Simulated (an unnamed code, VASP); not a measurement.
**Sr2CaTeO6: VASP beside the unnamed code**

```xyz
20
Lattice="5.7030 0.0000 -0.0003 0.0000 5.7888 0.0000 -5.6760 0.0000 8.0966" Properties=species:S:1:pos:R:3 pbc="T T T"
Sr   -2.7762    2.6620    6.0687
Sr   -0.0349    5.5565    6.0759
Sr    2.8031    3.1268    2.0276
Sr    0.0619    0.2324    2.0204
Ca    0.0000    2.8944    0.0000
Ca   -2.8380    0.0000    4.0483
Te    2.8515    0.0000   -0.0002
Te    0.0135    2.8944    4.0481
O     1.7784    1.5574    0.3760
O     1.0866    4.4518    3.6720
O    -1.7514    4.2315    7.7203
O    -1.0597    1.3371    4.4243
O     1.3193    4.6727    0.3233
O     1.5457    1.7783    3.7247
O    -1.2923    1.1161    7.7730
O    -1.5187    4.0105    4.3716
O    -3.2932    0.1479    6.2378
O     0.4822    3.0423    5.9068
O     3.3202    5.6409    1.8585
O    -0.4552    2.7465    2.1895
```

Alike in both runs: functional LDA; k mesh 6 × 4 × 4; occupations gaussian, width 0.02 eV; no spin polarisation.

The unnamed code relaxed the structure, and its values are those at the end. VASP's run is a single point on that final structure, the one shown.

|  | VASP | unnamed code |
| --- | --- | --- |
| version | VASP 6.6.1 | unnamed code |
| potentials or method | VASP PAW LDA potentials, release 64 (Sr_sv, Ca_sv, Te, O) | scalar-relativistic, plane waves, PAW |
| plane-wave cutoff (eV) | 520 | 420 |
| valence electrons in the cell | 144 | 164 |

```tsv
	VASP	unnamed code	unnamed code less VASP
gap on the k mesh at the Fermi level (eV)	3.74	3.73	-0.008
least direct gap on the mesh (eV)	3.82	3.81	-0.006
pressure (GPa)	0.8	0.0	-0.81
rms of the force components (eV/Å)	0.005	0.001	-0.0041
```

The two sets of potentials don't hold the same shells in valence.

Caveats: spin-orbit coupling is left out, which moves the levels of the heavy elements. A k mesh can miss the band edges.

Run times:

- unnamed code: 144 s of wall time on 8 threads of an Arm Neoverse V1, started by `dft run input.yaml --threads 8 --pin off --max-ram 22528MiB --backend cpu --events-out ev --progress --plain --runs-dir out`.

Each run was timed once on a shared host, so it is rough. The unnamed code's time covers its whole relaxation, of 9 steps. The unnamed code was a development build.
